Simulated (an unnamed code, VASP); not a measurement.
# LuGe2: VASP beside the unnamed code

One calculation is typed for both programs; each brings its own data sets. How far apart do they land? The cell is taken from a series of runs on this material, whose earlier steps may have relaxed, scaled, displaced or heated it; both programs get it as it stands.

Program: the unnamed code. Level of theory: plane waves, with VASP 6.6.1 beside it; PBEsol. Results are calculated unless marked as measured.

### 1. Starting point

The structure is orthorhombic, space group Cmcm (No. 63). The conventional cell has a = 3.952 Å, b = 15.123 Å, c = 3.856 Å, α = 90.00°, β = 90.00°, γ = 90.00°. Nearest to Lu lie 10 Ge at 2.84 to 3.11 Å. Nearest to Ge lie 4 Ge at 2.76 Å and 4 Lu at 2.97 to 2.98 Å. Ge has 2 Ge at 2.59 Å and 6 Lu at 2.84 to 3.11 Å nearest. Farther neighbours are not listed.

### 2. VASP: relaxation of cell and atoms, PBEsol

The relaxed volume is the usual yardstick between codes: in a stiff, nearly cubic crystal its relative difference is about their pressure difference at one cell divided by the bulk modulus.

Lines of VASP's logs that name or quote its potential files are left out.

Input file INCAR:

```
SYSTEM = LuGe2
PREC = Accurate
ENCUT = 500
EDIFF = 1E-07
NELM = 120
ISMEAR = 1
SIGMA = 0.2
LREAL = .FALSE.
ALGO = Normal
GGA = PS
NBANDS = 45
LORBIT = 11
LWAVE = .FALSE.
LCHARG = .FALSE.
ISIF = 3
IBRION = 2
NSW = 80
EDIFFG = -0.005
LASPH = .TRUE.
GGA_COMPAT = .FALSE.
NELMIN = 4
KPAR = 2
```

Input file POSCAR:

```
LuGe2
1.0
    1.9758530000     -7.5614760000      0.0000000000
    1.9758530000      7.5614760000      0.0000000000
    0.0000000000      0.0000000000      3.8561390000
Lu Ge
2 4
Direct
    0.8984468112      0.1015531888      0.2500000648
    0.1015531888      0.8984468112      0.7499999352
    0.2519633733      0.7480366267      0.2500000648
    0.7480366267      0.2519633733      0.7499999352
    0.5571716422      0.4428283578      0.2500000648
    0.4428283578      0.5571716422      0.7499999352
```

Input file KPOINTS:

```
Automatic mesh
0
Gamma
8 8 8
0 0 0
```

The projector-augmented-wave data sets are Lu_3 and Ge_d (PBE family, release 64).

On the command line:

```sh
> mpirun -np 2 vasp_std
```

Numbers of over 12 decimals in the logs are rounded to 6 here.

The program printed:

```text
[banner, memory and clock lines left out]
running    2 mpi-ranks, on    1 nodes
 distrk:  each k-point on    1 cores,    2 groups
 distr:  one band on    1 cores,    1 groups

 POSCAR found type information on POSCAR LuGe
 POSCAR found :  2 types and       6 ions
|                                                                             |
|               ----> ADVICE to this user running VASP <----                  |
|                                                                             |
|     You enforced a specific xc type in the INCAR file but a different       |
|     [... a line on the potential file left out ...]
|     I HOPE YOU KNOW WHAT YOU ARE DOING!                                     |
|                                                                             |

 LDA part: xc-table for (Slater+PW92), standard interpolation
 POSCAR, INCAR and KPOINTS ok, starting setup
 FFT: planning ... GRIDC
 FFT: planning ... GRID_SOFT
 FFT: planning ... GRID
 WAVECAR not read
 entering main loop
       N       E                     dE             d eps       ncg     rms          rms(c)
DAV:   1     0.869881951192E+03    0.86988E+03   -0.31080E+04 11682   0.374E+03
DAV:   2     0.109635330815E+03   -0.76025E+03   -0.74755E+03 15454   0.113E+03
DAV:   3    -0.248313583082E+02   -0.13447E+03   -0.13125E+03 18200   0.405E+02
DAV:   4    -0.332552153166E+02   -0.84239E+01   -0.82380E+01 15738   0.677E+01
DAV:   5    -0.335640514693E+02   -0.30884E+00   -0.30616E+00 17388   0.192E+01    0.350E+01
DAV:   6    -0.334022350625E+02    0.16182E+00   -0.45809E-01 16220   0.734E+00    0.208E+01
DAV:   7    -0.333849608310E+02    0.17274E-01   -0.29023E-01 15479   0.712E+00    0.939E-01
DAV:   8    -0.333827372412E+02    0.22236E-02   -0.31552E-02 15439   0.204E+00    0.467E-01
DAV:   9    -0.333818100188E+02    0.92722E-03   -0.10857E-02 16199   0.132E+00    0.285E-01
DAV:  10    -0.333817721502E+02    0.37869E-04   -0.13893E-03 15348   0.447E-01    0.427E-02
DAV:  11    -0.333817739932E+02   -0.18430E-05   -0.19946E-04 16503   0.217E-01    0.363E-02
DAV:  12    -0.333817737038E+02    0.28947E-06   -0.29184E-05 16634   0.101E-01    0.415E-03
DAV:  13    -0.333817741930E+02   -0.48929E-06   -0.65891E-06 14770   0.255E-02    0.828E-03
DAV:  14    -0.333817741605E+02    0.32511E-07   -0.48521E-07  9471   0.102E-02
   1 F= -.33381774E+02 E0= -.33383383E+02  d E =-.333818E+02
[... from here on, the cycles between the ionic steps are left out ...]
   2 F= -.33383698E+02 E0= -.33385415E+02  d E =-.192422E-02
   3 F= -.33383714E+02 E0= -.33385439E+02  d E =-.193980E-02
   4 F= -.33384567E+02 E0= -.33386337E+02  d E =-.852733E-03
   5 F= -.33384636E+02 E0= -.33386424E+02  d E =-.922473E-03
   6 F= -.33384833E+02 E0= -.33386597E+02  d E =-.196810E-03
   7 F= -.33385001E+02 E0= -.33386715E+02  d E =-.364654E-03
   8 F= -.33385006E+02 E0= -.33386709E+02  d E =-.370000E-03
 curvature:  -2.10 expect dE=-0.119E-03 dE for cont linesearch -0.131E-07
 trial: gam= 0.29551 g(F)=  0.160E-04 g(S)=  0.407E-04 ort = 0.128E-05 (trialstep = 0.155E+01)
 search vector abs. value=  0.804E-04
 bond charge predicted
       N       E                     dE             d eps       ncg     rms          rms(c)
DAV:   1    -0.333849917075E+02    0.14708E-04   -0.28920E-02 13821   0.206E+00    0.171E-01
DAV:   2    -0.333851650186E+02   -0.17331E-03   -0.78085E-03 17060   0.103E+00    0.713E-02
DAV:   3    -0.333850580392E+02    0.10698E-03   -0.27940E-04 14706   0.279E-01    0.292E-02
DAV:   4    -0.333850398664E+02    0.18173E-04   -0.86368E-05 17948   0.118E-01    0.104E-02
DAV:   5    -0.333850402675E+02   -0.40105E-06   -0.10234E-05 14098   0.514E-02    0.590E-03
DAV:   6    -0.333850404724E+02   -0.20498E-06   -0.21148E-06 15013   0.323E-02    0.193E-03
DAV:   7    -0.333850406468E+02   -0.17439E-06   -0.57236E-07  9065   0.888E-03    0.734E-04
DAV:   8    -0.333850406825E+02   -0.35692E-07   -0.39880E-08  6291   0.583E-03
   9 F= -.33385041E+02 E0= -.33386728E+02  d E =-.342513E-04
 trial-energy change:   -0.000034  1 .order   -0.000034   -0.000089    0.000021
 step:   1.2597(harm=  1.2514)  dis= 0.00105  next Energy=   -33.385043 (dE=-0.363E-04)
 reached required accuracy - stopping structural energy minimisation
```

OUTCAR, selected parts (step 2):

```text
ion  position               nearest neighbor table
   1  0.898  0.102  0.250-   6 2.84   6 2.84   6 2.84   6 2.84   3 2.97   3 2.97   4 2.98   4 2.98
                             5 3.11   5 3.11   2 3.63   2 3.63
   2  0.102  0.898  0.750-   5 2.84   5 2.84   5 2.84   5 2.84   4 2.97   4 2.97   3 2.98   3 2.98
                             6 3.11   6 3.11   1 3.63   1 3.63
   3  0.252  0.748  0.250-   4 2.76   4 2.76   4 2.76   4 2.76   1 2.97   1 2.97   2 2.98   2 2.98

  LATTYP: Found a base centered orthorhombic cell.
 ALAT       =     3.9517060000
 B/A-ratio  =     3.8269425914
 C/A-ratio  =     0.9758162677

 Subroutine GETGRP returns: Found  8 space group operations
 (whereof  4 operations were pure point group operations)

The static configuration has the point symmetry C_2h.
 The point group associated with its full space group is D_2h.

 Found    105 irreducible k-points:

   k-points           NKPTS =    105   k-points in BZ     NKDIM =    105   number of bands    NBANDS=     45

   dimension x,y,z NGX =    60 NGY =   60 NGZ =   28
   dimension x,y,z NGXF=   120 NGYF=  120 NGZF=   56

   ENCUT  =  500.0 eV  36.75 Ry    6.06 a.u.  14.25 14.25  7.03*2*pi/ulx,y,z

   NELECT =      74.0000    total number of electrons

 k-points in reciprocal lattice and weights: Automatic mesh
   0.00000000  0.00000000  0.00000000       0.002
   0.12500000  0.00000000  0.00000000       0.008
   0.25000000  0.00000000  0.00000000       0.008
   0.37500000  0.00000000  0.00000000       0.008
   0.50000000  0.00000000  0.00000000       0.004
   0.12500000  0.12500000  0.00000000       0.004
   0.25000000  0.12500000  0.00000000       0.008
   0.37500000  0.12500000  0.00000000       0.008
   0.50000000  0.12500000  0.00000000       0.008
[...]
-0.37500000  0.37500000  0.50000000       0.004
   0.50000000  0.50000000  0.50000000       0.002

 average (electrostatic) potential at core
       1 -28.9532       2 -28.9532       3 -72.9029       4 -72.9029       5 -72.8715
       6 -72.8715

 E-fermi :   5.5003

 k-point     1 :       0.0000    0.0000    0.0000
  band No.  band energies     occupation
    ...
     33       3.8547      2.00000
     34       3.9814      2.00000
     35       4.0693      2.00000
     36       4.1271      2.00000
     37       4.7420      2.00000
     38       6.1908     -0.00001
     39       8.4892     -0.00000
     40       8.5242     -0.00000
     41       8.6162     -0.00000
     42       8.9173     -0.00000
    ...

 k-point     2 :       0.1250    0.0000    0.0000
  band No.  band energies     occupation
    ...
     33       3.9530      2.00000
     34       4.0123      2.00000
     35       4.0128      2.00000
     36       4.4300      2.00000
     37       5.1623      2.03797
     38       6.1483     -0.00005
     39       7.5310     -0.00000
     40       7.8600     -0.00000
     41       8.5114     -0.00000
     42       8.8693     -0.00000
    ...

 k-point     3 :       0.2500    0.0000    0.0000
  band No.  band energies     occupation
    ...
     33       3.7010      2.00000
     34       4.3156      2.00000
     35       4.4642      2.00000
     36       4.8692      2.00008
     37       5.2758      2.06722
     38       6.2436     -0.00000
     39       6.8811     -0.00000
     40       7.0665     -0.00000
     41       8.4642     -0.00000
     42       8.5184     -0.00000
    ...

  Total        0.0256924      0.0186927      0.0258400      0.0000000      0.0000000      0.0000000
  in kB        0.3554074      0.2585793      0.3574494      0.0000000      0.0000000      0.0000000
  external PRESSURE =       0.3238120 kB  Pullay stress =       0.0000000 kB

  energy-cutoff  :      500.00
  volume of cell :      115.82
      direct lattice vectors                 reciprocal lattice vectors
     1.983082676 -7.599432556  0.000000000     0.252132705 -0.065794386 -0.000000000
     1.983082676  7.599432556 -0.000000000     0.252132705  0.065794386  0.000000000
     0.000000000 -0.000000000  3.842706487     0.000000000  0.000000000  0.260233251

 POSITION                                       TOTAL-FORCE (eV/Angst)
 -----------------------------------------------------------------------------------
      1.98308     -6.04709      0.96068         0.000000     -0.000340     -0.000000
      1.98308      6.04709      2.88203         0.000000      0.000340      0.000000
      1.98308      3.76488      0.96068         0.000000     -0.002895     -0.000000
      1.98308     -3.76488      2.88203         0.000000      0.002895      0.000000
      1.98308     -0.85348      0.96068         0.000000     -0.003283      0.000000
      1.98308      0.85348      2.88203         0.000000      0.003283      0.000000
 -----------------------------------------------------------------------------------
    total drift:                                0.000000      0.000318     -0.000486

  FREE ENERGIE OF THE ION-ELECTRON SYSTEM (eV)
  ---------------------------------------------------
  free  energy   TOTEN  =       -33.3850406825 eV

  energy  without entropy=      -33.3901019657  energy(sigma->0) =      -33.38672778

 reached required accuracy - stopping structural energy minimisation

 total charge
# of ion       s       p       d       tot
------------------------------------------
    1        0.361   6.604   1.200   8.165
    2        0.361   6.604   1.200   8.165
    3        1.168   1.124  10.013  12.305
    4        1.168   1.124  10.013  12.305
    5        1.168   1.247  10.020  12.435
    6        1.168   1.247  10.020  12.435
--------------------------------------------------
tot          5.395  17.949  42.467  65.810

[... 3 further parts left out ...]
```

The data set Lu_3 holds the 4f electrons frozen in the core, so no f bands or f moments appear.

(Continued in part 2 of 2.)

[Lines on the potential files, build, host, timing and source positions are cut from VASP's logs without a mark.]

[Logs are printed without paths, hosts, clocks, repeated set-up lines and the standing remarks that a program may print on its own settings, such as how far it seeks lower states.]

[Hosts, paths, dates, database ids (printed as entryN), source tags and the programs' standing remarks are cut or masked in the printed files.]

[VASP runs that did not converge can be left out without a line of their own.]
